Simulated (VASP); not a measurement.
# Pb (C2/m) in VASP: single point with PBE

Aim: the single point of Pb with PBE.

Everything below comes from runs of VASP 6.6.1. Logs are shortened: lines on timing, memory, paths and dates and some standing lists are left out, and cuts for length are marked.

## (1) The cell of the first run

The structure is monoclinic, space group C2/m (No. 12). Conventional cell: a = 5.999 Å, b = 3.433 Å, c = 6.710 Å, α = 90.00°, β = 110.21°, γ = 90.00°. Within 4.5 Å of Pb (site symmetry m) lie 10 Pb at 3.43 to 3.57 Å.

## (2) Single point, PBE, non-collinear spin, zero start, spin-orbit coupling

File INCAR:

```
PREC = Accurate
ENCUT = 520
EDIFF = 1E-6
ISMEAR = -1
SIGMA = 0.05
LREAL = False
LASPH = True
NELM = 150
ALGO = Normal
ISIF = 2
LWAVE = False
LCHARG = True
MAGMOM = 0 0 0 0 0 0
LORBIT = 11
LSORBIT = True
GGA_COMPAT = False
LORBMOM = True
GGA = PE
LVHAR = True
NBANDS = 40
```

File KPOINTS:

```
regular mesh
0
Gamma
  7 7 4
```

File POSCAR:

```
Pb
1.0
    2.9990096500     -1.7163299300     -0.0559271200
    2.9990096500      1.7163299300     -0.0559271200
   -2.2000810400      0.0000000000      6.3390341400
Pb
2
Direct
    0.0914915900      0.0914915900      0.2737078000
    0.9085084100      0.9085084100      0.7262922000
```

Potentials or basis: VASP PAW PBE potentials, release 64 (Pb_d).

Launch:

```
cat potpaw_PBE.64/Pb_d/POTCAR > POTCAR
mpirun -np 1 vasp_ncl > vasp.out
```

OUTCAR:

```text
PREC = Accurate
   ENCUT = 520
   EDIFF = 1E-6
   ISMEAR = -1
   LREAL = False
   LASPH = True
   NELM = 150
   ISIF = 2
   LORBIT = 11
   LSORBIT = True
   GGA = PE

 ion  position               nearest neighbor table
   1  0.091  0.091  0.274-   2 3.43   2 3.43   2 3.45   2 3.57
   2  0.909  0.909  0.726-   1 3.43   1 3.43   1 3.45   1 3.57

  LATTYP: Found a base centered monoclinic cell.
 ALAT       =     5.9990621679
 B/A-ratio  =     0.5721994145
 C/A-ratio  =     1.1185033230
 COS(beta)  =    -0.3454398994

  Lattice vectors:

 A1 = (   2.9990096500,  -1.7163299300,  -0.0559271200)
 A2 = (   2.9990096500,   1.7163299300,  -0.0559271200)
 A3 = (  -2.2000810400,   0.0000000000,   6.3390341400)

Analysis of symmetry for initial positions (statically):
=====================================================================
 Subroutine PRICEL returns:
 Original cell was already a primitive cell.

 Routine SETGRP: Setting up the symmetry group for a
 base centered monoclinic supercell.

 Subroutine GETGRP returns: Found  4 space group operations
 (whereof  4 operations were pure point group operations)
 out of a pool of  4 trial point group operations.

The static configuration has the point symmetry C_2h.

Analysis of symmetry for dynamics (positions and initial velocities):
=====================================================================
 Subroutine PRICEL returns:
 Original cell was already a primitive cell.

 Routine SETGRP: Setting up the symmetry group for a
 base centered monoclinic supercell.

 Subroutine GETGRP returns: Found  4 space group operations
 (whereof  4 operations were pure point group operations)
 out of a pool of  4 trial point group operations.

The dynamic configuration has the point symmetry C_2h.

Analysis of structural, dynamic, and magnetic symmetry:
=====================================================================
 Subroutine PRICEL returns:
 Original cell was already a primitive cell.

 Routine SETGRP: Setting up the symmetry group for a
 base centered monoclinic supercell.

 Subroutine GETGRP returns: Found  4 space group operations
 (whereof  4 operations were pure point group operations)
 out of a pool of  4 trial point group operations.

The overall configuration has the point symmetry C_2h.

 Subroutine INISYM returns: Found  4 space group operations
 (whereof  4 operations are pure point group operations),
 and found     1 'primitive' translations

----------------------------------------------------------------------------------------

                                     Primitive cell

  volume of cell :      64.8353

  direct lattice vectors                    reciprocal lattice vectors
     2.999009650 -1.716329930 -0.055927120     0.167807811 -0.291319280  0.058240857
     2.999009650  1.716329930 -0.055927120     0.167807811  0.291319280  0.058240857
    -2.200081040  0.000000000  6.339034140     0.002961021  0.000000000  0.158780417

  length of vectors
     3.455860986  3.455860986  6.709970969     0.341201380  0.341201380  0.158808024

  position of ions in fractional coordinates (direct lattice)
     0.091491590  0.091491590  0.273707800
     0.908508410  0.908508410  0.726292200

  ion indices of the primitive-cell ions
   primitive index   ion index
                 1           1
                 2           2

----------------------------------------------------------------------------------------

 KPOINTS: regular mesh

Automatic generation of k-mesh.
 Grid dimensions read from file:
 generate k-points for:    7    7    4

 Generating k-lattice:

  Cartesian coordinates                     Fractional coordinates (reciprocal lattice)
     0.023972544 -0.041617040  0.008320122     0.142857143 -0.000000000 -0.000000000
     0.023972544  0.041617040  0.008320122    -0.000000000  0.142857143 -0.000000000
     0.000740255  0.000000000  0.039695104     0.000000000  0.000000000  0.250000000

  Length of vectors
     0.048743054  0.048743054  0.039702006

  Shift w.r.t. Gamma in fractional coordinates (k-lattice)
     0.000000000  0.000000000  0.000000000

 Subroutine IBZKPT returns following result:
[... 97 lines left out ...]
  ---------------------------------------------------
  free energy    TOTEN  =        -8.13154872 eV

  energy without entropy =       -8.12307719  energy(sigma->0) =       -8.12731295

 E-fermi :   6.4953     XC(G=0):  -9.7906

 val. band max:        6.4697888500   @ k =   0.4286   0.2857   0.0000
 cond. band min:       6.5285169235   @ k =   0.4286  -0.0000   0.0000
 fundamental gap:      0.0587280735
 Fermi energy:         6.4952762958

 k-point     1 :       0.0000    0.0000    0.0000
  band No.  band energies     occupation
      1     -11.9128      1.00000
      2     -11.9128      1.00000
      3     -11.9091      1.00000
      4     -11.9091      1.00000
      5     -11.9046      1.00000
      6     -11.9046      1.00000
[... 1021 lines left out ...]
     39      17.0447      0.00000
     40      17.0451      0.00000

 [... further k-points ...]

------------------------ aborting loop because EDIFF is reached ----------------------------------------

  FORCE on cell =-STRESS in cart. coord.  units (eV):
  Direction    XX          YY          ZZ          XY          YZ          ZX
  --------------------------------------------------------------------------------------
  -------------------------------------------------------------------------------------
  Total        0.5106684      0.7108412      0.2154573      0.0000000      0.0000000     -0.0435484
  in kB       12.6193757     17.5659438      5.3242705      0.0000000      0.0000000     -1.0761455
  external PRESSURE =      11.8365300 kB  Pullay stress =       0.0000000 kB

 VOLUME and BASIS-vectors are now :
 -----------------------------------------------------------------------------
  energy-cutoff  :      520.00
  volume of cell :       64.84
      direct lattice vectors                 reciprocal lattice vectors
     2.999009650 -1.716329930 -0.055927120     0.167807811 -0.291319280  0.058240857
     2.999009650  1.716329930 -0.055927120     0.167807811  0.291319280  0.058240857
    -2.200081040  0.000000000  6.339034140     0.002961021  0.000000000  0.158780417

 POSITION                                       TOTAL-FORCE (eV/Angst)
 -----------------------------------------------------------------------------------
     -0.05341      0.00000      1.72481        -0.030176      0.000000     -0.060550
      3.85135      0.00000      4.50237         0.030176      0.000000      0.060550
 -----------------------------------------------------------------------------------
    total drift:                                0.000000      0.000000      0.000000

  FREE ENERGIE OF THE ION-ELECTRON SYSTEM (eV)
  ---------------------------------------------------
  free  energy   TOTEN  =        -8.1315487153 eV

  energy  without entropy=       -8.1230771857  energy(sigma->0) =       -8.12731295

 orbital moment (x)

 # of ion     p       d       tot
 ----------------------------------------
  1        -0.000   0.000  -0.000
  2        -0.000   0.000  -0.000
 ----------------------------------------
           -0.000   0.000  -0.000

 orbital moment (y)

 # of ion     p       d       tot
 ----------------------------------------
  1        -0.000   0.000  -0.000
  2        -0.000   0.000  -0.000
 ----------------------------------------
           -0.000   0.000  -0.000

 orbital moment (z)

 # of ion     p       d       tot
 ----------------------------------------
  1         0.000   0.000   0.000
  2         0.000   0.000   0.000
 ----------------------------------------
            0.000   0.000   0.000

 Spin-Orbit-Coupling matrix elements

 Ion:    1  E_soc:     -1.1707202
 l=   1
     0.0000000    -0.1280669    -0.1287234
    -0.1280669     0.0000000    -0.1267173
    -0.1287234    -0.1267173     0.0000000
 l=   2
     0.0000000    -0.0134708     0.0000000    -0.0134937    -0.0538320
    -0.0134708     0.0000000    -0.0403202    -0.0135266    -0.0134539
     0.0000000    -0.0403202     0.0000000    -0.0402903     0.0000000
    -0.0134937    -0.0135266    -0.0402903     0.0000000    -0.0134650
    -0.0538320    -0.0134539     0.0000000    -0.0134650     0.0000000
 l=   3
     0.0000000     0.0000000     0.0000000     0.0000000     0.0000000     0.0000000     0.0000000
     0.0000000     0.0000000     0.0000000     0.0000000     0.0000000     0.0000000     0.0000000
     0.0000000     0.0000000     0.0000000     0.0000000     0.0000000     0.0000000     0.0000000
     0.0000000     0.0000000     0.0000000     0.0000000     0.0000000     0.0000000     0.0000000
     0.0000000     0.0000000     0.0000000     0.0000000     0.0000000     0.0000000     0.0000000
     0.0000000     0.0000000     0.0000000     0.0000000     0.0000000     0.0000000     0.0000000
     0.0000000     0.0000000     0.0000000     0.0000000     0.0000000     0.0000000     0.0000000

 Ion:    2  E_soc:     -1.1707202
 l=   1
     0.0000000    -0.1280669    -0.1287234
    -0.1280669     0.0000000    -0.1267173
    -0.1287234    -0.1267173     0.0000000
 l=   2
     0.0000000    -0.0134708     0.0000000    -0.0134937    -0.0538320
    -0.0134708     0.0000000    -0.0403202    -0.0135266    -0.0134539
     0.0000000    -0.0403202     0.0000000    -0.0402903     0.0000000
    -0.0134937    -0.0135266    -0.0402903     0.0000000    -0.0134650
    -0.0538320    -0.0134539     0.0000000    -0.0134650     0.0000000
 l=   3
     0.0000000     0.0000000     0.0000000     0.0000000     0.0000000     0.0000000     0.0000000
     0.0000000     0.0000000     0.0000000     0.0000000     0.0000000     0.0000000     0.0000000
     0.0000000     0.0000000     0.0000000     0.0000000     0.0000000     0.0000000     0.0000000
     0.0000000     0.0000000     0.0000000     0.0000000     0.0000000     0.0000000     0.0000000
     0.0000000     0.0000000     0.0000000     0.0000000     0.0000000     0.0000000     0.0000000
     0.0000000     0.0000000     0.0000000     0.0000000     0.0000000     0.0000000     0.0000000
     0.0000000     0.0000000     0.0000000     0.0000000     0.0000000     0.0000000     0.0000000

 total charge

# of ion       s       p       d       tot
------------------------------------------
    1        1.393   0.763   9.809  11.964
    2        1.393   0.763   9.809  11.964
--------------------------------------------------
tot          2.785   1.525  19.618  23.928

 magnetization (x)

# of ion       s       p       d       tot
------------------------------------------
    1        0.000   0.000   0.000   0.000
    2        0.000   0.000   0.000   0.000
--------------------------------------------------
tot          0.000   0.000   0.000   0.000

 magnetization (y)

# of ion       s       p       d       tot
------------------------------------------
    1       -0.000   0.000  -0.000  -0.000
    2       -0.000   0.000  -0.000  -0.000
--------------------------------------------------
tot         -0.000   0.000  -0.000  -0.000

 magnetization (z)

# of ion       s       p       d       tot
------------------------------------------
    1        0.000   0.000   0.000   0.000
    2        0.000   0.000   0.000   0.000
--------------------------------------------------
tot          0.000   0.000   0.000   0.000
```

It took 7 min on 1 thread of Intel Xeon Platinum 8488C (Sapphire Rapids), shared host; peak memory 0.45 GiB.

Results:

| Quantity | Value |
| --- | --- |
| Free energy | -8.1315 eV |
| Pressure | 1.2 GPa |
| Largest force | 0.068 eV/Å |
| Net moment | 0.00 μB per cell |
| Valence electrons inside the program's atomic spheres | Pb 11.96 |

Forces in eV/Å, atoms in the order of the input:
```
Pb  -0.030  0.000 -0.061
Pb   0.030  0.000  0.061
```

Stress tensor (GPa, compression positive):
```
 1.26  0.00 -0.11
 0.00  1.76  0.00
-0.11  0.00  0.53
```

Moments on the atoms (μB; x, y, z):
```
Pb  0.00 0.00 0.00
Pb  0.00 0.00 0.00
```
